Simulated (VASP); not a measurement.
# Sc3In in VASP: a series of runs

Sc3In is run at these levels: PBEsol; tasks: single point, relaxation of the atoms.

Program: VASP 6.6.1. These are calculated values, not measurements. Logs are shortened: lines on timing, memory, paths and dates and some standing lists are left out, and cuts for length are marked.

## 1. The cell of the first run

The typed cell holds 4 atoms: a = 4.530 Å, b = 4.530 Å, c = 4.530 Å, α = 90.00°, β = 90.00°, γ = 90.00°.

## 2. Single point, PBEsol

The input, INCAR:

```
  PREC = Accurate
  ENCUT = 500
  EDIFF = 1E-6
  ISMEAR = 1
  SIGMA = 0.1
  LREAL = False
  LASPH = True
  NELM = 120
  ALGO = Normal
  ISIF = 2
  LWAVE = False
  LCHARG = False
  GGA = PS
  NBANDS = 31
  GGA_COMPAT = False
```

The input, KPOINTS:

```
regular mesh
0
Gamma
  4 4 4
```

The input, POSCAR:

```
Sc3In
1.0
    4.5304088200      0.0000000000      0.0000000000
    0.0000000000      4.5304088200      0.0000000000
    0.0000000000      0.0000000000      4.5304088200
Sc In
3 1
Direct
    0.5057030600      0.5113889007     -0.0039326927
    0.5057047614      0.0113486855      0.4957763237
    0.0057505189      0.5114810386      0.4962068080
    0.0056859707      0.0113837939     -0.0039933494
```

Potentials or basis: VASP PAW PBE potentials, release 64 (Sc_sv, In_d).

On the command line:

```
> cat potpaw_PBE.64/Sc_sv/POTCAR potpaw_PBE.64/In_d/POTCAR > POTCAR
> mpirun -np 1 vasp_std > vasp.out
```

OUTCAR:

```text
PREC = Accurate
   ENCUT = 500
   EDIFF = 1E-6
   ISMEAR = 1
   LREAL = False
   LASPH = True
   NELM = 120
   ISIF = 2
   GGA = PS

 ion  position               nearest neighbor table
   1  0.506  0.511  0.996-   2 3.20   2 3.20   3 3.20   3 3.20   4 3.20   4 3.20   4 3.20   4 3.20
                             3 3.20   3 3.20   2 3.20   2 3.20
   2  0.506  0.011  0.496-   1 3.20   1 3.20   4 3.20   4 3.20   3 3.20   3 3.20   3 3.20   3 3.20
                             4 3.20   4 3.20   1 3.20   1 3.20
   3  0.006  0.511  0.496-   4 3.20   1 3.20   2 3.20   4 3.20   1 3.20   2 3.20   2 3.20   1 3.20
                             4 3.20   2 3.20   1 3.20   4 3.20
   4  0.006  0.011  0.996-   3 3.20   2 3.20   2 3.20   3 3.20   1 3.20   1 3.20   1 3.20   1 3.20
                             3 3.20   2 3.20   2 3.20   3 3.20

  LATTYP: Found a simple cubic cell.
 ALAT       =     4.5304088200

  Lattice vectors:

 A1 = (   4.5304088200,   0.0000000000,   0.0000000000)
 A2 = (   0.0000000000,   4.5304088200,   0.0000000000)
 A3 = (   0.0000000000,   0.0000000000,   4.5304088200)

Analysis of symmetry for initial positions (statically):
=====================================================================
 Subroutine PRICEL returns:
 Original cell was already a primitive cell.

 Routine SETGRP: Setting up the symmetry group for a
 simple cubic supercell.

 Subroutine GETGRP returns: Found  1 space group operations
 (whereof  1 operations were pure point group operations)
 out of a pool of 48 trial point group operations.

The static configuration has the point symmetry C_1 .

Analysis of symmetry for dynamics (positions and initial velocities):
=====================================================================
 Subroutine PRICEL returns:
 Original cell was already a primitive cell.

 Routine SETGRP: Setting up the symmetry group for a
 simple cubic supercell.

 Subroutine GETGRP returns: Found  1 space group operations
 (whereof  1 operations were pure point group operations)
 out of a pool of 48 trial point group operations.

The dynamic configuration has the point symmetry C_1 .

 Subroutine INISYM returns: Found  1 space group operations
 (whereof  1 operations are pure point group operations),
 and found     1 'primitive' translations

----------------------------------------------------------------------------------------

                                     Primitive cell

  volume of cell :      92.9848

  direct lattice vectors                    reciprocal lattice vectors
     4.530408820  0.000000000  0.000000000     0.220730632  0.000000000  0.000000000
     0.000000000  4.530408820  0.000000000     0.000000000  0.220730632  0.000000000
     0.000000000  0.000000000  4.530408820     0.000000000  0.000000000  0.220730632

  length of vectors
     4.530408820  4.530408820  4.530408820     0.220730632  0.220730632  0.220730632

  position of ions in fractional coordinates (direct lattice)
     0.505703060  0.511388901  0.996067307
     0.505704761  0.011348686  0.495776324
     0.005750519  0.511481039  0.496206808
     0.005685971  0.011383794  0.996006651

  ion indices of the primitive-cell ions
   primitive index   ion index
                 1           1
                 2           2
                 3           3
                 4           4

----------------------------------------------------------------------------------------

 KPOINTS: regular mesh

Automatic generation of k-mesh.
 Grid dimensions read from file:
 generate k-points for:    4    4    4

 Generating k-lattice:

  Cartesian coordinates                     Fractional coordinates (reciprocal lattice)
     0.055182658  0.000000000  0.000000000     0.250000000  0.000000000  0.000000000
     0.000000000  0.055182658  0.000000000     0.000000000  0.250000000  0.000000000
     0.000000000  0.000000000  0.055182658     0.000000000  0.000000000  0.250000000

  Length of vectors
     0.055182658  0.055182658  0.055182658

  Shift w.r.t. Gamma in fractional coordinates (k-lattice)
     0.000000000  0.000000000  0.000000000

 Subroutine IBZKPT returns following result:
 ===========================================

 Found     36 irreducible k-points:

 Following reciprocal coordinates:
            Coordinates               Weight
  0.000000  0.000000  0.000000      1.000000
  0.250000  0.000000  0.000000      2.000000
  0.000000  0.250000  0.000000      2.000000
  0.000000  0.000000  0.250000      2.000000
  0.500000  0.000000  0.000000      1.000000
  0.000000  0.500000  0.000000      1.000000
[... 16 lines left out ...]
  0.250000  0.250000  0.250000      2.000000
 -0.250000  0.250000  0.250000      2.000000
 [... further k-points ...]
   k-points           NKPTS =     36   k-points in BZ     NKDIM =     36   number of bands    NBANDS=     31
   number of dos      NEDOS =    301   number of ions     NIONS =      4
   total plane-waves  NPLWV =  46656
   dimension x,y,z NGX =    36 NGY =   36 NGZ =   36
   dimension x,y,z NGXF=    72 NGYF=   72 NGZF=   72
   ions per type =               3   1
   NGX,Y,Z   is equivalent  to a cutoff of  13.21, 13.21, 13.21 a.u.
   NGXF,Y,Z  is equivalent  to a cutoff of  26.42, 26.42, 26.42 a.u.
 SYSTEM =  unknown system
   PREC   = accura    normal or accurate (medium, high low for compatibility)
   ISTART =      0    job   : 0-new  1-cont  2-samecut
   ICHARG =      2    charge: 1-file 2-atom 10-const
   ISPIN  =      1    spin polarized calculation?
   LNONCOLLINEAR =      F non collinear calculations
   LSORBIT =      F    spin-orbit coupling
   LASPH  =      T    aspherical Exc in radial PAW
   ENCUT  =  500.0 eV  36.75 Ry    6.06 a.u.   8.26  8.26  8.26*2*pi/ulx,y,z
   NELM   =    120;   NELMIN=  2; NELMDL= -5     # of ELM steps
   EDIFF  = 0.1E-05   stopping-criterion for ELM
   LREAL  =      F    real-space projection
   EDIFFG = 0.1E-04   stopping-criterion for IOM
   NSW    =      0    number of steps for IOM
   IBRION =     -1    ionic relax: 0-MD 1-quasi-New 2-CG
   NFREE  =      0    steps in history (QN), initial steepest desc. (CG)
   ISIF   =      2    stress and relaxation
   ISYM   =      2    0-nonsym 1-usesym 2-fastsym
   POTIM  = 0.5000    time-step for ionic-motion
   TEBEG  =    0.0;   TEEND  =   0.0 temperature during run
   PSTRESS=    0.0 pullay stress
   NELECT =      46.0000    total number of electrons
   NUPDOWN=      -1.0000    fix difference up-down
   EMIN   =  10.00;   EMAX   =-10.00  energy-range for DOS
   EFERMI =   0.00;   METHOD = LEGACY
   ISMEAR =     1;   SIGMA  =   0.10  broadening in eV -4-tet -1-fermi 0-gaus
   EFERMI_NEDOS =   21; number of points for ismear=-14 and -15
   IALGO  =     38    algorithm
   IMIX   =      4    mixing-type and parameters
     AMIX     =   0.40;   BMIX     =  1.00
     AMIX_MAG =   1.60;   BMIX_MAG =  1.00
  volume/ion in A,a.u.               =      23.25       156.87
  Fermi-wavevector in a.u.,A,eV,Ry     =   1.294762  2.446746 22.808935  1.676409
  Thomas-Fermi vector in A             =   2.426325
   LORBIT       =      0    0 simple, 1 ext, 2 COOP (PROOUT), +10 PAW based schemes
   GGA     = PS    functional components
   LHFCALC =     F    Hartree Fock is set to
   AEXX    =    0.0000 exact exchange contribution
   IVDW    =     0    specifies the selected vdW correction
   LEPSILON=     F    determine dielectric tensor
   LRPA    =     F    only Hartree local field effects (RPA)
 non-spin polarized calculation
 Methfessel and Paxton  Order N= 1 SIGMA  =   0.10
  energy-cutoff  :      500.00
  volume of cell :       92.98
 maximum number of plane-waves:      2383
 NGX is ok and might be reduce to    36
   NGX = 17   NGY = 17   NGZ = 17

 number of electron      45.9999995 magnetization

 Free energy of the ion-electron system (eV)
  ---------------------------------------------------
  ext. energy  EPLUGINS =         0.00000000
  ---------------------------------------------------
  free energy    TOTEN  =       -24.04720344 eV

  energy without entropy =      -24.03831021  energy(sigma->0) =      -24.04423903

 E-fermi :   5.1993     XC(G=0): -10.4120

 val. band max:        5.0412623468   @ k =   0.2500   0.0000   0.0000
 cond. band min:       5.2051552359   @ k =   0.2500  -0.2500   0.2500
 fundamental gap:      0.1638928891
 Fermi energy:         5.1992862616

 k-point     1 :       0.0000    0.0000    0.0000
  band No.  band energies     occupation
      1     -44.2297      2.00000
      2     -44.1532      2.00000
      3     -44.1530      2.00000
      4     -23.0847      2.00000
      5     -23.0847      2.00000
      6     -23.0847      2.00000
[... 23 lines left out ...]
     30       7.4498      0.00000
     31       8.3942      0.00000

 k-point     2 :       0.2500    0.0000    0.0000
  band No.  band energies     occupation
      1     -44.2199      2.00000
      2     -44.1629      2.00000
      3     -44.1529      2.00000
      4     -23.0588      2.00000
      5     -23.0588      2.00000
      6     -23.0432      2.00000
[... 23 lines left out ...]
     30       7.7073      0.00000
     31       7.8523      0.00000

 k-point     3 :       0.0000    0.2500    0.0000
  band No.  band energies     occupation
      1     -44.2199      2.00000
      2     -44.1628      2.00000
      3     -44.1530      2.00000
      4     -23.0588      2.00000
      5     -23.0588      2.00000
      6     -23.0432      2.00000
[... 23 lines left out ...]
     30       7.7073      0.00000
     31       7.8524      0.00000

 k-point     4 :       0.0000    0.0000    0.2500
  band No.  band energies     occupation
      1     -44.2199      2.00000
      2     -44.1627      2.00000
      3     -44.1531      2.00000
      4     -23.0588      2.00000
      5     -23.0588      2.00000
      6     -23.0432      2.00000
[... 635 lines left out ...]
     30       7.1927     -0.00000
     31       7.2412      0.00000

 k-point    23 :       0.2500    0.2500    0.2500
  band No.  band energies     occupation
      1     -44.2040      2.00000
      2     -44.1657      2.00000
      3     -44.1655      2.00000
      4     -23.1075      2.00000
      5     -23.0014      2.00000
      6     -23.0012      2.00000
[... 23 lines left out ...]
     30       7.6121      0.00000
     31       7.6299      0.00000

 k-point    24 :      -0.2500    0.2500    0.2500
  band No.  band energies     occupation
      1     -44.2040      2.00000
      2     -44.1657      2.00000
      3     -44.1655      2.00000
      4     -23.1075      2.00000
      5     -23.0014      2.00000
      6     -23.0012      2.00000
[... 23 lines left out ...]
     30       7.6129      0.00000
     31       7.6161      0.00000

 [... further k-points ...]
[... 5 lines left out ...]
  --------------------------------------------------------------------------------------
  -------------------------------------------------------------------------------------
  Total       -1.6781533     -1.6786506     -1.6780661      0.0000021     -0.0001408      0.0000163
  in kB      -28.9154554    -28.9240239    -28.9139527      0.0000364     -0.0024256      0.0002807
  external PRESSURE =     -28.9178107 kB  Pullay stress =       0.0000000 kB

 VOLUME and BASIS-vectors are now :
 -----------------------------------------------------------------------------
  energy-cutoff  :      500.00
  volume of cell :       92.98
      direct lattice vectors                 reciprocal lattice vectors
     4.530408820  0.000000000  0.000000000     0.220730632  0.000000000  0.000000000
     0.000000000  4.530408820  0.000000000     0.000000000  0.220730632  0.000000000
     0.000000000  0.000000000  4.530408820     0.000000000  0.000000000  0.220730632

 POSITION                                       TOTAL-FORCE (eV/Angst)
 -----------------------------------------------------------------------------------
      2.29104      2.31680      4.51259         0.000385     -0.000305     -0.001892
      2.29105      0.05141      2.24607         0.000374      0.002024      0.005438
      0.02605      2.31722      2.24802        -0.001254     -0.002208     -0.003616
      0.02576      0.05157      4.51232         0.000495      0.000488      0.000070
 -----------------------------------------------------------------------------------
    total drift:                               -0.000374      0.000344      0.000649

  FREE ENERGIE OF THE ION-ELECTRON SYSTEM (eV)
  ---------------------------------------------------
  free  energy   TOTEN  =       -24.0472034429 eV

  energy  without entropy=      -24.0383102135  energy(sigma->0) =      -24.04423903
```

Run time: 3.2 min. Hardware: 1 thread of Intel Xeon Platinum 8375C at 2.90GHz (Ice Lake), shared host; peak memory 0.24 GiB.

Results:

```
Free energy            : -24.0472 eV
Pressure               : -2.9 GPa
Largest force          : 0.006 eV/Å
Band gap on the k mesh : zero (bands 23 and 24 overlap by 1.39 eV)
```

Forces on the atoms (eV/Å):
```
Sc   0.000  0.000 -0.002
Sc   0.000  0.002  0.005
Sc  -0.001 -0.002 -0.004
In   0.000  0.000  0.000
```

Levels at points of the mesh, in eV from the Fermi level:
| k point | band 21 | band 22 | band 23 | band 24 | band 25 | band 26 |
| --- | --- | --- | --- | --- | --- | --- |
| (0.00, 0.00, 0.00) | -0.76 | -0.30 | -0.30 | -0.30 | 0.44 | 0.44 |
| (0.50, 0.00, 0.00) | -0.87 | -0.87 | 0.02 | 0.35 | 0.81 | 0.81 |
| (0.00, 0.50, 0.00) | -0.87 | -0.87 | 0.02 | 0.35 | 0.81 | 0.81 |
| (0.00, 0.00, 0.50) | -0.87 | -0.87 | 0.02 | 0.35 | 0.81 | 0.81 |
| (0.50, 0.50, 0.00) | -1.55 | -0.96 | 0.08 | 0.36 | 0.36 | 1.07 |
| (0.00, 0.50, 0.50) | -1.55 | -0.96 | 0.08 | 0.36 | 0.36 | 1.07 |
| (0.50, 0.00, 0.50) | -1.55 | -0.96 | 0.08 | 0.36 | 0.36 | 1.07 |
| (0.50, 0.50, 0.50) | -1.37 | -1.31 | -1.31 | -1.31 | 0.17 | 1.23 |

Caveat: the PAW data sets were made with another functional, which shifts forces and pressure a little; spin-orbit coupling is left out, which moves the levels of the heavy elements.

## 3. Single point, PBEsol

The input, INCAR:

```
SYSTEM = Sc3In
  PREC = Accurate
  ENCUT = 500
  EDIFF = 1E-6
  ISMEAR = 1
  SIGMA = 0.1
  LREAL = .False.
  LASPH = .True.
  NELM = 120
  ALGO = Normal
  ISIF = 2
  LWAVE = .False.
  LCHARG = .True.
  GGA = PS
  LELF = .True.
  LVHAR = .True.
  NBANDS = 31
  GGA_COMPAT = .False.
```

The input, KPOINTS:

```
regular mesh
0
Gamma
  4 4 4
  0 0 0
```

The input, POSCAR:

```
Sc3In
1.0
    4.5304088200      0.0000000000      0.0000000000
    0.0000000000      4.5304088200      0.0000000000
    0.0000000000      0.0000000000      4.5304088200
Sc In
3 1
Direct
    0.5057030605      0.5113889010     -0.0039326925
    0.5057047618      0.0113486846      0.4957763240
    0.0057505184      0.5114810392      0.4962068073
    0.0056859703      0.0113837939     -0.0039933491
```

Potentials or basis: VASP PAW PBE potentials, release 64 (Sc_sv, In_d).

On the command line:

```
> cat potpaw_PBE.64/Sc_sv/POTCAR potpaw_PBE.64/In_d/POTCAR > POTCAR
> mpirun -np 1 vasp_std > vasp.out
```

Run time: 3.1 min. Hardware: 1 thread of Intel Xeon Platinum 8375C at 2.90GHz (Ice Lake), shared host; peak memory 0.24 GiB.

It converged, with:

```yaml
Free_energy: -24.0472 eV
Pressure: -2.9 GPa
Largest_force: 0.006 eV/Å
Band_gap_on_the_k_mesh: zero (bands 23 and 24 overlap by 1.39 eV)
```

Forces in eV/Å, atoms in the order of the input:
```
Sc   0.000  0.000 -0.002
Sc   0.000  0.002  0.005
Sc  -0.001 -0.002 -0.004
In   0.000  0.000  0.000
```

Levels at points of the mesh, in eV from the Fermi level:
| k point | band 19 | band 20 | band 21 | band 22 | band 23 | band 24 | band 25 | band 26 | band 27 | band 28 |
| --- | --- | --- | --- | --- | --- | --- | --- | --- | --- | --- |
| (0.00, 0.00, 0.00) | -2.48 | -0.76 | -0.76 | -0.30 | -0.30 | -0.30 | 0.44 | 0.44 | 0.44 | 2.25 |
| (0.50, 0.00, 0.00) | -4.13 | -1.28 | -0.87 | -0.87 | 0.02 | 0.35 | 0.81 | 0.81 | 1.35 | 1.68 |
| (0.00, 0.50, 0.00) | -4.13 | -1.28 | -0.87 | -0.87 | 0.02 | 0.35 | 0.81 | 0.81 | 1.35 | 1.68 |
| (0.00, 0.00, 0.50) | -4.13 | -1.28 | -0.87 | -0.87 | 0.02 | 0.35 | 0.81 | 0.81 | 1.35 | 1.68 |
| (0.50, 0.50, 0.00) | -2.93 | -2.93 | -1.55 | -0.96 | 0.08 | 0.36 | 0.36 | 1.07 | 1.07 | 1.86 |
| (0.00, 0.50, 0.50) | -2.93 | -2.93 | -1.55 | -0.96 | 0.08 | 0.36 | 0.36 | 1.07 | 1.07 | 1.86 |
| (0.50, 0.00, 0.50) | -2.93 | -2.93 | -1.55 | -0.96 | 0.08 | 0.36 | 0.36 | 1.07 | 1.07 | 1.86 |
| (0.50, 0.50, 0.50) | -1.37 | -1.37 | -1.37 | -1.31 | -1.31 | -1.31 | 0.17 | 1.23 | 1.23 | 1.23 |

Caveat: the PAW data sets were made with another functional, which shifts forces and pressure a little; spin-orbit coupling is left out, which moves the levels of the heavy elements.

## 4. Relaxation of the atoms, PBEsol

The input, INCAR:

```
SYSTEM = Sc3In
ALGO = Normal
EDIFF = 1E-7
EDIFFG = -0.01
ENCUT = 450
GGA = PS
GGA_COMPAT = .FALSE.
IBRION = 2
ISIF = 2
ISMEAR = 1
LASPH = .TRUE.
LCHARG = .FALSE.
LREAL = .FALSE.
LWAVE = .FALSE.
NELM = 120
NELMIN = 4
NSW = 80
PREC = Accurate
SIGMA = 0.1
```

The input, KPOINTS:

```
k-points
0
G
  4 4 4
  0 0 0
```

The input, POSCAR:

```
Sc3In
1.0
    4.5304088200      0.0000000000      0.0000000000
    0.0000000000      4.5304088200      0.0000000000
    0.0000000000      0.0000000000      4.5304088200
Sc In
3 1
Direct
    0.5000000000      0.5000000000      0.0000000000
    0.5000000000      0.0000000000      0.5000000000
    0.0000000000      0.5000000000      0.5000000000
    0.0000000000      0.0000000000      0.0000000000
```

On the command line:

```
> cat potpaw_PBE.64/Sc_sv/POTCAR potpaw_PBE.64/In_d/POTCAR > POTCAR
> mpirun -np 1 vasp_std > vasp.out
```

Run time: 35 s. Hardware: 1 thread of Intel Xeon Platinum 8375C at 2.90GHz (Ice Lake), shared host; peak memory 0.17 GiB.

Results (log left out):

```yaml
Free_energy: -24.0464 eV
Pressure_after_relaxing: -2.9 GPa
Band_gap_on_the_k_mesh: zero (bands 23 and 24 overlap by 1.39 eV)
```

Final structure:
```
Sc In
1.0
     4.53041    0.00000    0.00000
     0.00000    4.53041    0.00000
     0.00000    0.00000    4.53041
Sc In
3 1
Cartesian
  2.2652 2.2652 0.0000
  2.2652 0.0000 2.2652
  0.0000 2.2652 2.2652
  0.0000 0.0000 0.0000
```

Levels at points of the mesh, in eV from the Fermi level:
```tsv
k point	band 20	band 21	band 22	band 23	band 24	band 25	band 26	band 27
(0.00, 0.00, 0.00)	-0.76	-0.76	-0.30	-0.30	-0.30	0.44	0.44	0.44
(0.50, 0.00, 0.00)	-1.28	-0.87	-0.87	0.02	0.35	0.81	0.81	1.35
(0.50, 0.50, 0.00)	-2.93	-1.55	-0.96	0.08	0.36	0.36	1.07	1.07
(0.50, 0.50, 0.50)	-1.37	-1.37	-1.31	-1.31	-1.31	0.17	1.23	1.23
```

Caveat: the relaxation stopped at its first step, so nothing moved; the PAW data sets were made with another functional, which shifts forces and pressure a little; spin-orbit coupling is left out, which moves the levels of the heavy elements.

## 5. Relaxation of the atoms, PBEsol

The input, INCAR:

```
PREC = Accurate
ENCUT = 450
EDIFF = 1E-7
ISMEAR = 1
SIGMA = 0.1
LREAL = F
LASPH = T
NELM = 120
ALGO = Normal
ISIF = 2
LWAVE = F
LCHARG = F
GGA = PS
IBRION = 2
NSW = 80
EDIFFG = -0.01
GGA_COMPAT = F
NELMIN = 4
```

The input, KPOINTS:

```
regular mesh
0
Gamma
  4 4 4
```

POSCAR is that of step 4.

On the command line:

```
> cat potpaw_PBE.64/Sc_sv/POTCAR potpaw_PBE.64/In_d/POTCAR > POTCAR
> mpirun -np 1 vasp_std > vasp.out
```

Run time: 33 s. Hardware: 1 thread of Intel Xeon Platinum 8375C at 2.90GHz (Ice Lake), shared host; peak memory 0.17 GiB.

The run converged. Its results:

```
Free energy             : -24.0464 eV
Pressure after relaxing : -2.9 GPa
Band gap on the k mesh  : zero (bands 23 and 24 overlap by 1.39 eV)
```

Final structure:
```
Sc In
1.0
     4.53041    0.00000    0.00000
     0.00000    4.53041    0.00000
     0.00000    0.00000    4.53041
Sc In
3 1
Cartesian
  2.2652 2.2652 0.0000
  2.2652 0.0000 2.2652
  0.0000 2.2652 2.2652
  0.0000 0.0000 0.0000
```

Levels at points of the mesh, in eV from the Fermi level:
```
           k point  band 20  band 21  band 22  band 23  band 24  band 25  band 26  band 27
(0.00, 0.00, 0.00)    -0.76    -0.76    -0.30    -0.30    -0.30     0.44     0.44     0.44
(0.50, 0.00, 0.00)    -1.28    -0.87    -0.87     0.02     0.35     0.81     0.81     1.35
(0.50, 0.50, 0.00)    -2.93    -1.55    -0.96     0.08     0.36     0.36     1.07     1.07
(0.50, 0.50, 0.50)    -1.37    -1.37    -1.31    -1.31    -1.31     0.17     1.23     1.23
```

Caveat: the relaxation stopped at its first step, so nothing moved; the PAW data sets were made with another functional, which shifts forces and pressure a little; spin-orbit coupling is left out, which moves the levels of the heavy elements.

The gap in the log of VASP goes by the Fermi energy; the results here count the filled bands.